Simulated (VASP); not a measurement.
# LuCd (Pm-3m) in VASP: a series of runs

LuCd is run at these levels: PBEsol; tasks: single point.

Program: VASP 6.6.1. These are calculated values, not measurements. Logs are shortened: lines on timing, memory, paths and dates and some standing lists are left out, and cuts for length are marked.

**1. The cell of the first run**

It takes space group Pm-3m (No. 221, cubic). Conventional cell: a = 3.641 Å, b = 3.641 Å, c = 3.641 Å, α = 90.00°, β = 90.00°, γ = 90.00°. Within 4.1 Å of Lu (site symmetry m-3m) lie 8 Cd at 3.15 Å and 6 Lu at 3.64 Å. Within 4.1 Å of Cd (site symmetry m-3m) lie 8 Lu at 3.15 Å and 6 Cd at 3.64 Å.

**2. Single point, PBEsol**

File INCAR:

```
PREC = Accurate
ENCUT = 520
EDIFF = 1E-6
ISMEAR = 1
SIGMA = 0.3
LREAL = False
LASPH = True
NELM = 80
ALGO = Normal
ISIF = 2
LWAVE = False
LCHARG = False
GGA = PS
NBANDS = 26
```

File KPOINTS:

```
Automatic mesh
0
Gamma
  8 8 8
```

File POSCAR:

```
LuCd
1.0
    3.6409900000      0.0000000000      0.0000000000
    0.0000000000      3.6409900000      0.0000000000
    0.0000000000      0.0000000000      3.6409900000
Lu Cd
1 1
Direct
    0.5000000000      0.5000000000      0.5000000000
    0.0000000000      0.0000000000      0.0000000000
```

Potentials or basis: VASP PAW PBE potentials, release 64 (Lu, Cd).

Launch:

```
> cat potpaw_PBE.64/Lu/POTCAR potpaw_PBE.64/Cd/POTCAR > POTCAR
> mpirun -np 1 vasp_std > vasp.out
```

OUTCAR:

```text
PREC = Accurate
   ENCUT = 520
   EDIFF = 1E-6
   ISMEAR = 1
   LREAL = False
   LASPH = True
   NELM = 80
   ISIF = 2
   GGA = PS

 ion  position               nearest neighbor table
   1  0.500  0.500  0.500-   2 3.15   2 3.15   2 3.15   2 3.15   2 3.15   2 3.15   2 3.15   2 3.15

   2  0.000  0.000  0.000-   1 3.15   1 3.15   1 3.15   1 3.15   1 3.15   1 3.15   1 3.15   1 3.15

  LATTYP: Found a simple cubic cell.
 ALAT       =     3.6409900000

  Lattice vectors:

 A1 = (   3.6409900000,   0.0000000000,   0.0000000000)
 A2 = (   0.0000000000,   3.6409900000,   0.0000000000)
 A3 = (   0.0000000000,   0.0000000000,   3.6409900000)

Analysis of symmetry for initial positions (statically):
=====================================================================
 Subroutine PRICEL returns:
 Original cell was already a primitive cell.

 Routine SETGRP: Setting up the symmetry group for a
 simple cubic supercell.

 Subroutine GETGRP returns: Found 48 space group operations
 (whereof 48 operations were pure point group operations)
 out of a pool of 48 trial point group operations.

The static configuration has the point symmetry O_h .

Analysis of symmetry for dynamics (positions and initial velocities):
=====================================================================
 Subroutine PRICEL returns:
 Original cell was already a primitive cell.

 Routine SETGRP: Setting up the symmetry group for a
 simple cubic supercell.

 Subroutine GETGRP returns: Found 48 space group operations
 (whereof 48 operations were pure point group operations)
 out of a pool of 48 trial point group operations.

The dynamic configuration has the point symmetry O_h .

 Subroutine INISYM returns: Found 48 space group operations
 (whereof 48 operations are pure point group operations),
 and found     1 'primitive' translations

----------------------------------------------------------------------------------------

                                     Primitive cell

  volume of cell :      48.2679

  direct lattice vectors                    reciprocal lattice vectors
     3.640990000  0.000000000  0.000000000     0.274650576  0.000000000  0.000000000
     0.000000000  3.640990000  0.000000000     0.000000000  0.274650576  0.000000000
     0.000000000  0.000000000  3.640990000     0.000000000  0.000000000  0.274650576

  length of vectors
     3.640990000  3.640990000  3.640990000     0.274650576  0.274650576  0.274650576

  position of ions in fractional coordinates (direct lattice)
     0.500000000  0.500000000  0.500000000
     0.000000000  0.000000000  0.000000000

  ion indices of the primitive-cell ions
   primitive index   ion index
                 1           1
                 2           2

----------------------------------------------------------------------------------------

 KPOINTS: Automatic mesh

Automatic generation of k-mesh.
 Grid dimensions read from file:
 generate k-points for:    8    8    8

 Generating k-lattice:

  Cartesian coordinates                     Fractional coordinates (reciprocal lattice)
     0.034331322  0.000000000  0.000000000     0.125000000  0.000000000  0.000000000
     0.000000000  0.034331322  0.000000000     0.000000000  0.125000000  0.000000000
     0.000000000  0.000000000  0.034331322     0.000000000  0.000000000  0.125000000

  Length of vectors
     0.034331322  0.034331322  0.034331322

  Shift w.r.t. Gamma in fractional coordinates (k-lattice)
     0.000000000  0.000000000  0.000000000

 Subroutine IBZKPT returns following result:
 ===========================================

 Found     35 irreducible k-points:

 Following reciprocal coordinates:
            Coordinates               Weight
  0.000000  0.000000  0.000000      1.000000
  0.125000  0.000000  0.000000      6.000000
  0.250000  0.000000  0.000000      6.000000
  0.375000  0.000000  0.000000      6.000000
  0.500000  0.000000  0.000000      3.000000
  0.125000  0.125000  0.000000     12.000000
[... 16 lines left out ...]
  0.375000  0.375000  0.125000     24.000000
  0.500000  0.375000  0.125000     24.000000
 [... further k-points ...]
   k-points           NKPTS =     35   k-points in BZ     NKDIM =     35   number of bands    NBANDS=     26
   number of dos      NEDOS =    301   number of ions     NIONS =      2
   total plane-waves  NPLWV =  21952
   dimension x,y,z NGX =    28 NGY =   28 NGZ =   28
   dimension x,y,z NGXF=    56 NGYF=   56 NGZF=   56
   ions per type =               1   1
   NGX,Y,Z   is equivalent  to a cutoff of  12.78, 12.78, 12.78 a.u.
   NGXF,Y,Z  is equivalent  to a cutoff of  25.57, 25.57, 25.57 a.u.
 SYSTEM =  unknown system
   PREC   = accura    normal or accurate (medium, high low for compatibility)
   ISTART =      0    job   : 0-new  1-cont  2-samecut
   ICHARG =      2    charge: 1-file 2-atom 10-const
   ISPIN  =      1    spin polarized calculation?
   LNONCOLLINEAR =      F non collinear calculations
   LSORBIT =      F    spin-orbit coupling
   LASPH  =      T    aspherical Exc in radial PAW
   ENCUT  =  520.0 eV  38.22 Ry    6.18 a.u.   6.77  6.77  6.77*2*pi/ulx,y,z
   NELM   =     80;   NELMIN=  2; NELMDL= -5     # of ELM steps
   EDIFF  = 0.1E-05   stopping-criterion for ELM
   LREAL  =      F    real-space projection
   EDIFFG = 0.1E-04   stopping-criterion for IOM
   NSW    =      0    number of steps for IOM
   IBRION =     -1    ionic relax: 0-MD 1-quasi-New 2-CG
   NFREE  =      0    steps in history (QN), initial steepest desc. (CG)
   ISIF   =      2    stress and relaxation
   ISYM   =      2    0-nonsym 1-usesym 2-fastsym
   POTIM  = 0.5000    time-step for ionic-motion
   TEBEG  =    0.0;   TEEND  =   0.0 temperature during run
   PSTRESS=    0.0 pullay stress
   NELECT =      37.0000    total number of electrons
   NUPDOWN=      -1.0000    fix difference up-down
   EMIN   =  10.00;   EMAX   =-10.00  energy-range for DOS
   EFERMI =   0.00;   METHOD = LEGACY
   ISMEAR =     1;   SIGMA  =   0.30  broadening in eV -4-tet -1-fermi 0-gaus
   EFERMI_NEDOS =   21; number of points for ismear=-14 and -15
   IALGO  =     38    algorithm
   IMIX   =      4    mixing-type and parameters
     AMIX     =   0.40;   BMIX     =  1.00
     AMIX_MAG =   1.60;   BMIX_MAG =  1.00
  volume/ion in A,a.u.               =      24.13       162.86
  Fermi-wavevector in a.u.,A,eV,Ry     =   1.498267  2.831314 30.542418  2.244804
  Thomas-Fermi vector in A             =   2.610048
   LORBIT       =      0    0 simple, 1 ext, 2 COOP (PROOUT), +10 PAW based schemes
   GGA     = PS    functional components
   LHFCALC =     F    Hartree Fock is set to
   AEXX    =    0.0000 exact exchange contribution
   IVDW    =     0    specifies the selected vdW correction
   LEPSILON=     F    determine dielectric tensor
   LRPA    =     F    only Hartree local field effects (RPA)
 non-spin polarized calculation
 Methfessel and Paxton  Order N= 1 SIGMA  =   0.30
  energy-cutoff  :      520.00
  volume of cell :       48.27
 maximum number of plane-waves:      1328
 NGX is ok and might be reduce to    28
   NGX = 13   NGY = 13   NGZ = 13

 number of electron      36.9999999 magnetization

 Free energy of the ion-electron system (eV)
  ---------------------------------------------------
  ext. energy  EPLUGINS =         0.00000000
  ---------------------------------------------------
  free energy    TOTEN  =        -6.75816331 eV

  energy without entropy =       -6.75654916  energy(sigma->0) =       -6.75762526

 E-fermi :   2.7012     XC(G=0): -11.2237

 val. band max:        2.5214500678   @ k =   0.5000   0.5000   0.0000
 cond. band min:       2.7185273587   @ k =   0.3750   0.2500   0.1250
 fundamental gap:      0.1970772909
 Fermi energy:         2.7011995622

 k-point     1 :       0.0000    0.0000    0.0000
  band No.  band energies     occupation
      1     -54.0188      2.00000
      2     -24.6010      2.00000
      3     -24.6010      2.00000
      4     -24.6010      2.00000
      5      -6.1481      2.00000
      6      -6.1481      2.00000
[... 18 lines left out ...]
     25       7.2776     -0.00000
     26      10.9171      0.00000

 k-point     2 :       0.1250    0.0000    0.0000
  band No.  band energies     occupation
      1     -54.0181      2.00000
      2     -24.6255      2.00000
      3     -24.5992      2.00000
      4     -24.5992      2.00000
      5      -6.1369      2.00000
      6      -6.0989      2.00000
[... 18 lines left out ...]
     25       8.5711     -0.00000
     26      11.8415      0.00000

 k-point     3 :       0.2500    0.0000    0.0000
  band No.  band energies     occupation
      1     -54.0165      2.00000
      2     -24.6842      2.00000
      3     -24.5948      2.00000
      4     -24.5948      2.00000
      5      -6.1099      2.00000
      6      -5.9834      2.00000
[... 18 lines left out ...]
     25      10.1054      0.00000
     26      12.5423      0.00000

 k-point     4 :       0.3750    0.0000    0.0000
  band No.  band energies     occupation
      1     -54.0148      2.00000
      2     -24.7421      2.00000
      3     -24.5904      2.00000
      4     -24.5904      2.00000
      5      -6.0825      2.00000
      6      -5.8827      2.00000
[... 18 lines left out ...]
     25      11.7448      0.00000
     26      11.7448      0.00000
[... 496 lines left out ...]
      1     -54.0111      2.00000
      2     -24.7515      2.00000
      3     -24.6640      2.00000
      4     -24.6038      2.00000
      5      -6.0737      2.00000
      6      -5.9514      2.00000
[... 18 lines left out ...]
     25       9.7694      0.00000
     26      11.8309      0.00000

 k-point    23 :       0.3750    0.3750    0.1250
  band No.  band energies     occupation
      1     -54.0102      2.00000
      2     -24.7225      2.00000
      3     -24.7200      2.00000
      4     -24.6005      2.00000
      5      -6.1266      2.00000
      6      -5.9483      2.00000
[... 18 lines left out ...]
     25       9.3517      0.00000
     26      11.9003      0.00000

 k-point    24 :       0.5000    0.3750    0.1250
  band No.  band energies     occupation
      1     -54.0095      2.00000
      2     -24.7437      2.00000
      3     -24.7182      2.00000
      4     -24.5983      2.00000
      5      -6.1590      2.00000
      6      -5.9618      2.00000
[... 18 lines left out ...]
     25       8.8046      0.00000
     26      11.9505      0.00000

 [... further k-points ...]
[... 5 lines left out ...]
  --------------------------------------------------------------------------------------
  -------------------------------------------------------------------------------------
  Total       -0.5331753     -0.5331753     -0.5331753      0.0000000     -0.0000000     -0.0000000
  in kB      -17.6979167    -17.6979167    -17.6979167      0.0000000     -0.0000000     -0.0000000
  external PRESSURE =     -17.6979167 kB  Pullay stress =       0.0000000 kB

 VOLUME and BASIS-vectors are now :
 -----------------------------------------------------------------------------
  energy-cutoff  :      520.00
  volume of cell :       48.27
      direct lattice vectors                 reciprocal lattice vectors
     3.640990000  0.000000000  0.000000000     0.274650576  0.000000000  0.000000000
     0.000000000  3.640990000  0.000000000     0.000000000  0.274650576  0.000000000
     0.000000000  0.000000000  3.640990000     0.000000000  0.000000000  0.274650576

 POSITION                                       TOTAL-FORCE (eV/Angst)
 -----------------------------------------------------------------------------------
      1.82049      1.82049      1.82049         0.000000      0.000000      0.000000
      0.00000      0.00000      0.00000         0.000000      0.000000      0.000000
 -----------------------------------------------------------------------------------
    total drift:                                0.000000      0.000000      0.000000

  FREE ENERGIE OF THE ION-ELECTRON SYSTEM (eV)
  ---------------------------------------------------
  free  energy   TOTEN  =        -6.7581633095 eV

  energy  without entropy=       -6.7565491565  energy(sigma->0) =       -6.75762526
```

Run time: 33 s. Hardware: 1 thread of Intel Xeon Platinum 8488C (Sapphire Rapids), shared host; peak memory 0.19 GiB.

What came out:

```yaml
Free_energy: -6.7582 eV
Pressure: -1.8 GPa
Band_gap_on_the_k_mesh: zero (an odd number of electrons rules out a gap without spin polarisation)
```

Caveat: so wide a smearing shifts energies and pressures; the PAW data sets were made with another functional, which shifts forces and pressure a little; spin-orbit coupling is left out, which moves the levels of the heavy elements.

**3. Single point, PBEsol**

This run uses another cell than the first one, of 24.62 Å³/atom.

File INCAR:

```
PREC     = Accurate       # precision mode
ENCUT    = 520            # plane-wave cutoff, eV
EDIFF    = 1E-6           # SCF threshold, eV
ISMEAR   = 1              # smearing method
SIGMA    = 0.3            # smearing width, eV
LREAL    = F              # projectors in reciprocal space
LASPH    = T              # aspherical terms in the spheres
NELM     = 80             # most SCF steps
ALGO     = Normal         # electronic algorithm
ISIF     = 2              # what is computed and relaxed
LWAVE    = F              # write WAVECAR
LCHARG   = F              # write CHGCAR
GGA      = PS             # functional
NBANDS   = 26             # bands
```

KPOINTS is that of step 2.

File POSCAR:

```
LuCd
1.0
    3.6651032193      0.0000000000      0.0000000000
    0.0000000000      3.6651032193      0.0000000000
    0.0000000000      0.0000000000      3.6651032193
Lu Cd
1 1
Direct
    0.5000000000      0.5000000000      0.5000000000
    0.0000000000      0.0000000000      0.0000000000
```

Potentials or basis: VASP PAW PBE potentials, release 64 (Lu, Cd).

Launch:

```
> cat potpaw_PBE.64/Lu/POTCAR potpaw_PBE.64/Cd/POTCAR > POTCAR
> mpirun -np 1 vasp_std > vasp.out
```

Wall time 42 s (1 thread of Intel Xeon Platinum 8488C (Sapphire Rapids), shared host); peak memory 0.19 GiB.

It converged, with:

| Property | Result |
| --- | --- |
| Free energy | -6.7451 eV |
| Pressure | -2.9 GPa |
| Band gap on the k mesh | zero (an odd number of electrons rules out a gap without spin polarisation) |

Levels at points of the mesh, in eV from the Fermi level:
| k point | band 15 | band 16 | band 17 | band 18 | band 19 | band 20 | band 21 | band 22 | band 23 | band 24 |
| --- | --- | --- | --- | --- | --- | --- | --- | --- | --- | --- |
| (0.00, 0.00, 0.00) | -5.43 | -5.43 | -5.42 | 0.25 | 0.25 | 4.25 | 4.25 | 4.25 | 4.49 | 4.49 |
| (0.50, 0.00, 0.00) | -5.41 | -5.41 | -4.20 | -4.18 | 0.40 | 1.44 | 1.44 | 4.19 | 5.19 | 8.52 |
| (0.50, 0.50, 0.00) | -5.41 | -5.41 | -3.57 | -0.71 | -0.71 | -0.21 | 2.99 | 2.99 | 5.45 | 5.69 |
| (0.50, 0.50, 0.50) | -5.41 | -5.41 | -1.74 | -1.74 | -1.74 | 0.34 | 4.39 | 4.39 | 4.39 | 5.59 |

Caveat: so wide a smearing shifts energies and pressures; the PAW data sets were made with another functional, which shifts forces and pressure a little; spin-orbit coupling is left out, which moves the levels of the heavy elements.

**4. Single point, PBEsol**

This run uses another cell than the first one, of 25.10 Å³/atom.

File INCAR:

```
SYSTEM = LuCd
  PREC = Accurate
  ENCUT = 520
  EDIFF = 1E-6
  ISMEAR = 1
  SIGMA = 0.3
  LREAL = .False.
  LASPH = .True.
  NELM = 100
  ALGO = Normal
  ISIF = 2
  LWAVE = .False.
  LCHARG = .True.
  GGA = PS
  LELF = .True.
  LVHAR = .True.
  NBANDS = 26
```

File KPOINTS:

```
Automatic mesh
0
Gamma
  8 8 8
  0 0 0
```

File POSCAR:

```
LuCd
1.0
    3.6889032577      0.0000000000      0.0000000000
    0.0000000000      3.6889032577      0.0000000000
    0.0000000000      0.0000000000      3.6889032577
Lu Cd
1 1
Direct
    0.5000000000      0.5000000000      0.5000000000
    0.0000000000      0.0000000000      0.0000000000
```

Launch:

```
> cat potpaw_PBE.64/Lu/POTCAR potpaw_PBE.64/Cd/POTCAR > POTCAR
> mpirun -np 1 vasp_std > vasp.out
```

It took 38 s on 1 thread of Intel Xeon Platinum 8488C (Sapphire Rapids), shared host; peak memory 0.19 GiB.

Results (log left out):

| Quantity | Value |
| --- | --- |
| Free energy | -6.7253 eV |
| Pressure | -4.0 GPa |
| Band gap on the k mesh | zero (an odd number of electrons rules out a gap without spin polarisation) |

Levels at points of the mesh, in eV from the Fermi level:
```
           k point  band 17  band 18  band 19  band 20  band 21  band 22
(0.00, 0.00, 0.00)    -5.46     0.25     0.25     4.17     4.17     4.17
(0.50, 0.00, 0.00)    -4.17    -4.15     0.41     1.43     1.43     4.12
(0.50, 0.50, 0.00)    -3.54    -0.72    -0.72    -0.23     2.93     2.93
(0.50, 0.50, 0.50)    -1.69    -1.69    -1.69     0.28     4.28     4.28
```

Caveat: the cell stands under tension; so wide a smearing shifts energies and pressures; the PAW data sets were made with another functional, which shifts forces and pressure a little; spin-orbit coupling is left out, which moves the levels of the heavy elements.

**5. Single point, PBEsol**

This run uses another cell than the first one, of 25.58 Å³/atom.

File INCAR:

```
PREC = Accurate
ENCUT = 520
EDIFF = 1E-6
ISMEAR = 1
SIGMA = 0.3
LREAL = F
LASPH = T
NELM = 60
ALGO = Normal
ISIF = 2
LWAVE = F
LCHARG = T
GGA = PS
LELF = T
LVHAR = T
NBANDS = 26
```

File KPOINTS:

```
Automatic mesh
0
Gamma
  8 8 8
```

File POSCAR:

```
LuCd
1.0
    3.7124000903      0.0000000000      0.0000000000
    0.0000000000      3.7124000903      0.0000000000
    0.0000000000      0.0000000000      3.7124000903
Lu Cd
1 1
Direct
    0.5000000000      0.5000000000      0.5000000000
    0.0000000000      0.0000000000      0.0000000000
```

Launch:

```
> cat potpaw_PBE.64/Lu/POTCAR potpaw_PBE.64/Cd/POTCAR > POTCAR
> mpirun -np 1 vasp_std > vasp.out
```

Run time: 36 s. Hardware: 1 thread of Intel Xeon Platinum 8488C (Sapphire Rapids), shared host; peak memory 0.2 GiB.

Results (log left out):

- Free energy: -6.6995 eV
- Pressure: -4.9 GPa
- Band gap on the k mesh: zero (an odd number of electrons rules out a gap without spin polarisation)

Levels at points of the mesh, in eV from the Fermi level:
```
           k point  band 17  band 18  band 19  band 20  band 21  band 22
(0.00, 0.00, 0.00)    -5.51     0.26     0.26     4.09     4.09     4.09
(0.50, 0.00, 0.00)    -4.15    -4.10     0.43     1.42     1.42     4.05
(0.50, 0.50, 0.00)    -3.50    -0.72    -0.72    -0.26     2.88     2.88
(0.50, 0.50, 0.50)    -1.64    -1.64    -1.64     0.21     4.18     4.18
```

Caveat: the cell stands under tension; so wide a smearing shifts energies and pressures; the PAW data sets were made with another functional, which shifts forces and pressure a little; spin-orbit coupling is left out, which moves the levels of the heavy elements.

**6. Summary**

```csv
cell,gap on the mesh (eV),pressure (GPa)
"a = 3.641 Å, 2 atoms",none,-1.8
"a = 3.665 Å, 2 atoms",none,-2.9
"a = 3.689 Å, 2 atoms",none,-4.0
"a = 3.712 Å, 2 atoms",none,-4.9
```

Alike in all rows: task single point; level PBEsol; potentials or basis VASP PAW PBE potentials, release 64 (Lu, Cd); no spin polarisation; k mesh 8 × 8 × 8; cutoff (eV) 520; smearing methfessel-paxton 0.3 eV.

Caveats: so wide a smearing shifts energies and pressures; the PAW data sets were made with another functional, which shifts forces and pressure a little; spin-orbit coupling is left out, which moves the levels of the heavy elements; the cell stands under tension (at least some runs).

Absolute energies hang on the potentials; compare differences alone.
